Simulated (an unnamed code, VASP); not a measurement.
# BiBrO: VASP beside the unnamed code

Aim: how closely do two programs agree when they are given the same cell, functional and k mesh? The cell is taken from a series of runs on this material, whose earlier steps may have relaxed, scaled, displaced or heated it; both programs get it as it stands.

Method: plane waves, with VASP 6.6.1 beside it; HSE06, spin-orbit coupling, in the unnamed code.

## Step 1: Set-up

The structure is tetragonal, space group P4/nmm (No. 129). The conventional cell has a = 3.916 Å, b = 3.916 Å, c = 8.077 Å, α = 90.00°, β = 90.00°, γ = 90.00°. Bi has 4 O at 2.32 Å and 4 Br at 3.18 Å nearest. Br has 4 Bi at 3.18 Å nearest. O has 4 Bi at 2.32 Å nearest. Farther neighbours and most contacts between anions are not listed.

Structure file:

```cif
data_structure
_symmetry_space_group_name_H-M 'P4/nmm:1'
_symmetry_Int_Tables_number 129
_cell_length_a 3.9160
_cell_length_b 3.9160
_cell_length_c 8.0770
_cell_angle_alpha 90.000
_cell_angle_beta 90.000
_cell_angle_gamma 90.000
_cell_volume 123.86
loop_
_atom_site_label
_atom_site_type_symbol
_atom_site_symmetry_multiplicity
_atom_site_Wyckoff_symbol
_atom_site_fract_x
_atom_site_fract_y
_atom_site_fract_z
_atom_site_occupancy
Bi1 Bi 2 c 0.00000 0.50000 0.15400 1
Br1 Br 2 c 0.00000 0.50000 0.65300 1
O1 O 2 a 0.00000 0.00000 0.00000 1
```

## Step 2: unnamed code: single point, HSE06, spin-orbit coupling

The unnamed code runs on its fully relativistic PAW (standard-fr) files.

With cell and atoms fixed, the geometry can't cause a difference; cores, projectors, grids and the points listed under the comparison can.

input.yaml

```yaml
crystal:
  lattice:
    - [3.916, 0.0, 0.0]
    - [0.0, 3.916, 0.0]
    - [0.0, 0.0, 8.077]
  atoms:
    - { symbol: Bi, position: [0.0, 0.5, 0.154] }
    - { symbol: Bi, position: [0.5, 0.0, 0.846] }
    - { symbol: Br, position: [0.0, 0.5, 0.653] }
    - { symbol: Br, position: [0.5, 0.0, 0.347] }
    - { symbol: O, position: [0.0, 0.0, 0.0] }
    - { symbol: O, position: [0.5, 0.5, 0.0] }
kpoints:
  mp_grid: { grid: [4, 4, 2] }
  band_path:
    path:
      - [0.0, 0.0, 0.0]
      - [0.0, 0.5, 0.0]
      - [0.5, 0.5, 0.0]
      - [0.0, 0.0, 0.5]
      - [0.0, 0.5, 0.5]
      - [0.5, 0.5, 0.5]
      - [0.0, 0.4, 0.5]
      - [0.0, 0.0, 0.4]
    npoints: 1
hamiltonian:
  xc: hse06
scf:
  occupations: { method: fixed }
  n_extra_bands: 12
magnetization:
  noncollinear: true
  spin_orbit: true
output:
  eigenvalues: true
```

Command:

```bash
$ dft run input.yaml --threads 3 --pin off --max-ram 92160MiB --backend cuda --events-out ev --progress --plain --runs-dir out --devices 1 --max-vram 13GiB
```

Numbers of over 12 decimals in the logs are rounded to 6 here.

The log of the run:

```text
scf.n_extra_bands = 12 over 56 filled bands (N_el = 56.0): the run solves 68 bands
GPUs: using 1 of 1 available (devices: 1).
Engine: dft, x86_64-unknown-linux-gnu
Pseudopotentials: kind: paw_fr
Pseudopotential: Bi, paw_fr, valence charge 15, recommended cutoff 420 eV (normal), Bi.paw#standard-fr
Pseudopotential: Br, paw_fr, valence charge 7, recommended cutoff 420 eV (normal), Br.paw#standard-fr
Pseudopotential: O, paw_fr, valence charge 6, recommended cutoff 420 eV (normal), O.paw#standard-fr
Functional definition: HSE06
  parameter a = 0.25
  parameter omega = 0.11/bohr
  exchange = pbe_x - a*pbe_x_sr(omega) + a*exact_x_sr(omega)
  correlation = pbe_c
davidson cushion auto → on  (no smearing: the cushion is to keep the highest requested band from converging to the state above it; pin scf.eigensolver.cushion to override)
non-collinear run that drives no moment, with spin-orbit: no starting moment large enough to seed its density (crystal.atoms[].spin), no starting occupations that ask for one, no magnetisation constraint and no magnetic field, so the semilocal B_xc is pinned to zero
device memory: the entry about to start is reckoned to put 4.2 GiB on a device that reports 59.9 GiB free (of which the cap on the GPU budget leaves the run 13.0 GiB)
GPU FFT provider: cuFFT
GPU libraries: cuBLAS 13.8.2, cuFFT 12.4.0, cuSOLVER 12.3.4
Crystal: 6 atoms, lattice volume = 123.861 Å³
Basis set: ecut = 420 eV, 2419 PW (Γ)
Bands: 68, of which v1, the nominal top of the filled ones, is band 56 counted from 1 (55 counted from 0)
Symmetry: 16 space group operations + 16 with time reversal
Magnetic group: BNS 129.412 (UNI 1072), of the structure as read, at distance tolerance 5.0e-5 Å
k-points: 12 of 32
Projection manifold: j_resolved (fully-relativistic pseudo-atomic orbitals)
Non-local potential: Bi, projectors of the file, l = 0: 2, l = 1: 4, l = 2: 4, l = 3: 4
Non-local potential: Br, projectors of the file, l = 0: 2, l = 1: 4, l = 2: 4
Non-local potential: O, projectors of the file, l = 0: 2, l = 1: 4, l = 2: 2
PAW form: soft (Blöchl's): semilocal exchange-correlation on the pseudo side does not see the compensation charge
PAW frozen core: Bi, regenerated for the run's functional, and the local potential with it (the file was generated under x = pbe(κ = 0.804, μ = 0.219515), c = pbe(β = 0.066725))
PAW frozen core: Br, regenerated for the run's functional, and the local potential with it (the file was generated under x = pbe(κ = 0.804, μ = 0.219515), c = pbe(β = 0.066725))
PAW frozen core: O, regenerated for the run's functional, and the local potential with it (the file was generated under x = pbe(κ = 0.804, μ = 0.219515), c = pbe(β = 0.066725))
PAW one-centre angular grid: Bi, 590 points (default); XC on 160 Gauss nodes
PAW one-centre angular grid: Br, 110 points (default); XC on 64 Gauss nodes
PAW one-centre angular grid: O, 110 points (default); XC on 64 Gauss nodes
Initial density: superposition of atomic densities (chi_scale 0.1, normalization cell, long waves kept (reshape's long-wave potential 0.03 eV rms))
Initial wavefunctions: pseudopotential atomic-orbital guess
GPU buffer pool allocated for 39366 grid points (all kernels)
GPU transforms: local potential and band sums: pruned to the plane-wave sphere, on 27×27×54
Functional: x = pbe(κ = 0.804, μ = 0.219515), c = pbe(β = 0.066725), warm-up for x = pbe(κ = 0.804, μ = 0.219515) + 0.25 (exact − pbe) at short range (hse, ω = 0.207870 Å⁻¹), c = pbe(β = 0.066725); HSE06 as pw.x's `hse` composes it (authors' and Libxc's form: `xc: wpbeh`)
SCF iter   1: F=—  HF=-31579.774678 eV  |F-HF|=—  |Δ(HF+E_count)|=         —  Δρ=3.50e-2  dr2=1.36e0  dr2_m=0.00e0 (ungated)  ethr=1.00e-1  |M|=0.00e0 ∫|m|=0.00e0 μB  |m|>n=0.0e0 m-floor=0.0e0 τ_xc=0.0e0  β_m=0.30  ⟨swp⟩=4.0  Hψ=2950  notcnv=0
preconditioner: auto → none  [insulator: Δε(μ)=1.959 eV  Ē_g=16.595 eV  n_scr=30 (ndim 8)  ℏωp=25.0 eV  f_vac=0.001]
SCF iter   2: F=—  HF=-31579.560660 eV  |F-HF|=—  |Δ(HF+E_count)|=   2.14e-1  Δρ=2.08e-2  dr2=3.81e-1  dr2_m=0.00e0 (ungated)  ethr=2.42e-3  |M|=0.00e0 ∫|m|=0.00e0 μB  |m|>n=0.0e0 m-floor=0.0e0 τ_xc=0.0e0  β_m=0.43  ⟨swp⟩=3.3  Hψ=2210  notcnv=0
SCF iter   3: F=—  HF=-31579.585337 eV  |F-HF|=—  |Δ(HF+E_count)|=   2.47e-2  Δρ=1.20e-2  dr2=2.72e-1  dr2_m=0.00e0 (ungated)  ethr=6.80e-4  |M|=0.00e0 ∫|m|=0.00e0 μB  |m|>n=0.0e0 m-floor=0.0e0 τ_xc=0.0e0  β_m=0.37  ⟨swp⟩=3.9  Hψ=2239  notcnv=0
SCF iter   4: F=—  HF=-31579.558286 eV  |F-HF|=—  |Δ(HF+E_count)|=   2.71e-2  Δρ=5.41e-3  dr2=4.03e-2  dr2_m=0.00e0 (ungated)  ethr=4.85e-4  |M|=0.00e0 ∫|m|=0.00e0 μB  |m|>n=0.0e0 m-floor=0.0e0 τ_xc=0.0e0  β_m=0.38  ⟨swp⟩=3.2  Hψ=1930  notcnv=0  defer=1
iter 5 solved again at ethr=5.28e-6 eV; its pass at ethr=7.19e-5 eV (dr2=2.96e-3 eV) is discarded
[...]
Frozen-core exchange: fock
SCF iter   1: F=—  HF=-31528.987990 eV  |F-HF|=—  |Δ(HF+E_count)|=         —  Δρ=7.33e-3  dr2=8.02e-2  dr2_m=0.00e0 (ungated)  ethr=2.31e-6  |M|=0.00e0 ∫|m|=0.00e0 μB  |m|>n=0.0e0 m-floor=0.0e0 τ_xc=0.0e0  β_m=0.30  ⟨swp⟩=7.0  Hψ=4347  notcnv=0
preconditioner: auto → none  [insulator: Δε(μ)=2.879 eV  Ē_g=16.249 eV  n_scr=30 (ndim 8)  ℏωp=23.1 eV  f_vac=0.003]
SCF iter   2: F=—  HF=-31528.965444 eV  |F-HF|=—  |Δ(HF+E_count)|=   2.25e-2  Δρ=3.26e-3  dr2=1.30e-2  dr2_m=0.00e0 (ungated)  ethr=2.31e-6  |M|=0.00e0 ∫|m|=0.00e0 μB  |m|>n=0.0e0 m-floor=0.0e0 τ_xc=0.0e0  β_m=0.37  ⟨swp⟩=4.9  Hψ=3114  notcnv=0
SCF iter   3: F=—  HF=-31528.984398 eV  |F-HF|=—  |Δ(HF+E_count)|=   1.90e-2  Δρ=2.19e-3  dr2=4.87e-3  dr2_m=0.00e0 (ungated)  ethr=2.31e-6  |M|=0.00e0 ∫|m|=0.00e0 μB  |m|>n=0.0e0 m-floor=0.0e0 τ_xc=0.0e0  β_m=0.37  ⟨swp⟩=4.0  Hψ=2895  notcnv=0
SCF iter   4: F=—  HF=-31528.982666 eV  |F-HF|=—  |Δ(HF+E_count)|=   1.73e-3  Δρ=8.92e-4  dr2=6.13e-4  dr2_m=0.00e0 (ungated)  ethr=2.31e-6  |M|=0.00e0 ∫|m|=0.00e0 μB  |m|>n=0.0e0 m-floor=0.0e0 τ_xc=0.0e0  β_m=0.52  ⟨swp⟩=3.0  Hψ=1994  notcnv=0
SCF iter   5: F=—  HF=-31528.982511 eV  |F-HF|=—  |Δ(HF+E_count)|=   1.55e-4  Δρ=7.40e-5  dr2=3.82e-5  dr2_m=0.00e0 (ungated)  ethr=6.65e-7  |M|=0.00e0 ∫|m|=0.00e0 μB  |m|>n=0.0e0 m-floor=0.0e0 τ_xc=0.0e0  β_m=0.61  ⟨swp⟩=3.8  Hψ=2249  notcnv=0
SCF iter   6: F=—  HF=-31528.982777 eV  |F-HF|=—  |Δ(HF+E_count)|=   2.66e-4  Δρ=1.70e-4  dr2=4.50e-5  dr2_m=0.00e0 (ungated)  ethr=5.85e-9  |M|=0.00e0 ∫|m|=0.00e0 μB  |m|>n=0.0e0 m-floor=0.0e0 τ_xc=0.0e0  β_m=0.61  ⟨swp⟩=4.6  Hψ=3444  notcnv=0
SCF iter   7: F=-31528.982765 eV  HF=-31528.982766 eV  |F-HF|=7.36e-7  |Δ(HF+E_count)|=   1.08e-5  Δρ=2.57e-5  dr2=1.75e-6  dr2_m=0.00e0 (ungated)  ethr=5.85e-9  |M|=0.00e0 ∫|m|=0.00e0 μB  |m|>n=0.0e0 m-floor=0.0e0 τ_xc=0.0e0  ⟨swp⟩=4.0  Hψ=2786  notcnv=0
SCF 2 stopped early in 7 iterations: F = -31528.982765 eV  dr2 = 1.75e-6
  greatest PAW one-centre occupation: 0.990 electrons in one spin orbital (limit 2), on the Bi atom at site 0 (counted from 0), in its partial waves of l = 2
hybrid outer 1: dexx = +2.345e-2 eV, tail = 7.01e-5 eV
GPU FFT provider: cuFFT
GPU libraries: cuBLAS 13.8.2, cuFFT 12.4.0, cuSOLVER 12.3.4
Projection manifold: j_resolved (fully-relativistic pseudo-atomic orbitals)
GPU buffer pool allocated for 39366 grid points (all kernels)
GPU transforms: local potential and band sums: pruned to the plane-wave sphere, on 27×27×54
Exchange kernel: α = 0.2500, screened, ω = 0.2079 Å⁻¹, Wigner–Seitz truncation, v(0) = 1033.7252 eV·Å³, q-mesh 4×4×2, nearest image of the exchange supercell L = 15.66 Å, pair-density grid 24×24×40, without the augmentation charges, whose exchange is taken in its separable form by FFT convolution over the k-point mesh (sized by the pseudopotential files, 27×27×54 at the most), smooth part of the exact exchange by density-matrix convolution in up to 4.91 GiB of GPU memory as planned if the GPU has room (build and FFT work areas not counted)
Frozen-core exchange: fock
SCF iter   1: F=—  HF=-31528.982611 eV  |F-HF|=—  |Δ(HF+E_count)|=         —  Δρ=3.78e-5  dr2=1.87e-6  dr2_m=0.00e0 (ungated)  ethr=6.26e-7  |M|=0.00e0 ∫|m|=0.00e0 μB  |m|>n=0.0e0 m-floor=0.0e0 τ_xc=0.0e0  β_m=0.30  ⟨swp⟩=2.2  Hψ=1809  notcnv=0
preconditioner: auto → none  [insulator: Δε(μ)=2.834 eV  Ē_g=16.252 eV  n_scr=30 (ndim 8)  ℏωp=23.1 eV  f_vac=0.004]
SCF iter   2: F=—  HF=-31528.982612 eV  |F-HF|=—  |Δ(HF+E_count)|=   1.52e-6  Δρ=2.73e-5  dr2=6.33e-7  dr2_m=0.00e0 (ungated)  ethr=3.05e-9  |M|=0.00e0 ∫|m|=0.00e0 μB  |m|>n=0.0e0 m-floor=0.0e0 τ_xc=0.0e0  β_m=0.65  ⟨swp⟩=4.2  Hψ=3194  notcnv=0
SCF iter   3: F=—  HF=-31528.982613 eV  |F-HF|=—  |Δ(HF+E_count)|=   5.86e-8  Δρ=1.03e-5  dr2=2.80e-7  dr2_m=0.00e0 (ungated)  ethr=8.52e-10  |M|=0.00e0 ∫|m|=0.00e0 μB  |m|>n=0.0e0 m-floor=0.0e0 τ_xc=0.0e0  β_m=0.58  ⟨swp⟩=4.0  Hψ=2570  notcnv=0
SCF iter   4: F=—  HF=-31528.982613 eV  |F-HF|=—  |Δ(HF+E_count)|=   8.84e-7  Δρ=7.91e-6  dr2=1.63e-7  dr2_m=0.00e0 (ungated)  ethr=2.54e-10  |M|=0.00e0 ∫|m|=0.00e0 μB  |m|>n=0.0e0 m-floor=0.0e0 τ_xc=0.0e0  β_m=0.58  ⟨swp⟩=4.1  Hψ=2943  notcnv=0
Mixer restart at iter 4: flushing history
SCF iter   5: F=-31528.982614 eV  HF=-31528.982614 eV  |F-HF|=2.00e-8  |Δ(HF+E_count)|=   2.05e-7  Δρ=4.01e-6  dr2=2.12e-8  dr2_m=0.00e0 (ungated)  ethr=1.48e-10  |M|=0.00e0 ∫|m|=0.00e0 μB  |m|>n=0.0e0 m-floor=0.0e0 τ_xc=0.0e0  ⟨swp⟩=3.4  Hψ=1910  notcnv=0  defer=2
SCF 3 converged in 5 iterations: F = -31528.982614 eV  dr2 = 2.12e-8
hybrid outer 2: dexx = +1.094e-6 eV, tail = 6.98e-8 eV, Δε = 2.97e-3 eV (about 1.26e-4 eV left of the loop's levels)
device memory: the entry about to start is reckoned to put 1.5 GiB on a device that reports 64.1 GiB free (of which the cap on the GPU budget leaves the run 13.0 GiB)
NSCF: frozen V_eff on 8 k-points
hybrid SCF converged: 2 outer / 12 inner (+6 warm-up), last move |dexx| = 1.09e-6 eV, tail = 6.98e-8 eV
Magnetization: |M| = 0.0000 μB,  M = (+0.0000, +0.0000, +0.0000) μB
Absolute magnetization: 0.0000 μB (∫|m|)
  site 0: m = (+0.0000, +0.0000, +0.0000) μB, |m| = 0.0000 μB  (R = 0.96 Å)
  site 1: m = (+0.0000, +0.0000, +0.0000) μB, |m| = 0.0000 μB  (R = 0.96 Å)
  site 2: m = (+0.0000, +0.0000, +0.0000) μB, |m| = 0.0000 μB  (R = 1.31 Å)
  site 3: m = (+0.0000, +0.0000, +0.0000) μB, |m| = 0.0000 μB  (R = 1.31 Å)
  site 4: m = (+0.0000, +0.0000, +0.0000) μB, |m| = 0.0000 μB  (R = 0.96 Å)
  site 5: m = (+0.0000, +0.0000, +0.0000) μB, |m| = 0.0000 μB  (R = 0.96 Å)
Free energy (F): -31528.982613 eV
Frozen-core exchange: fock
Harris-Foulkes:  -31528.982613 eV  (|F-HF|=2.00e-8)
Internal energy: -31528.982613 eV  (E = F + TS)
E sigma→0 (E₀):  -31528.982613 eV
Fermi energy:    6.836766 eV
--- Per-component energies (eV) ---
  E_band       = -317.031820
  E_kinetic    = 1220.542721
  E_local      = -5439.267769  (includes V_loc(G=0)·N_el)
  E_nonlocal   = 1366.806222
  E_hartree    = 1994.048288
  E_xc         = -780.441205
  E_vxc        = -549.034113  (∫ρ·V_xc dr)
  E_exx        = -134.875185  (= α·E_x^exact, valence–valence)
  E_paw        = -26238.908364  (= ΣΔE_a)
  E_vpaw       = -634.434724  (= ΣTr[D̂ρ^β])
  E_aug_tail   = 0.004109  (compensation charges beyond the density's cutoff)
  E_ewald      = -3516.430001
  E_core_change = -0.461431  (= ΣΔE_core)
  E_smearing   = -0.000000  (= −TS)
  E_closure    = -0.000000  (closes the sum)
  Σ components = -31528.982613   (vs F -31528.982613, Δ=0.00e0)
--- Band table (eV; the first three rows and the last of 12) ---
  k-point 0: bands = [... 52 lower, 6.2167, 6.2167, 6.3405, 6.3405, 9.8716, 9.8716, 10.3257, 10.3257, ... 8 higher]
  k-point 1: bands = [... 52 lower, 6.5078, 6.5078, 6.8127, 6.8127, 9.6702, 9.6702, 9.7957, 9.7957, ... 8 higher]
  k-point 2: bands = [... 52 lower, 6.5008, 6.5008, 6.8105, 6.8105, 10.7176, 10.7176, 11.2629, 11.2629, ... 8 higher]
  k-point 11: bands = [... 52 lower, 5.6376, 5.6376, 5.6376, 5.6376, 11.3637, 11.3637, 11.3637, 11.3637, ... 8 higher]
```

Elapsed: 48 s, on 1 × NVIDIA H100 80GB HBM3 (shared by up to 6 runs) with 3 threads of AMD EPYC 7R13 (Zen 3), shared host; peak memory 1.8 GiB.

Reading the cycles: dr2 is the Hartree energy of the density residual (eV), the measure of convergence; HF is the Harris–Foulkes estimate of the energy, which meets the free energy F at convergence.

(Continued in part 2 of 2.)

[Lines on the potential files, build, host, timing and source positions are cut from VASP's logs without a mark.]

[Logs are printed without paths, hosts, clocks, repeated set-up lines and the standing remarks that a program may print on its own settings, such as how far it seeks lower states.]

[Hosts, paths, dates, database ids (printed as entryN), source tags and the programs' standing remarks are cut or masked in the printed files.]

[VASP runs that did not converge can be left out without a line of their own.]
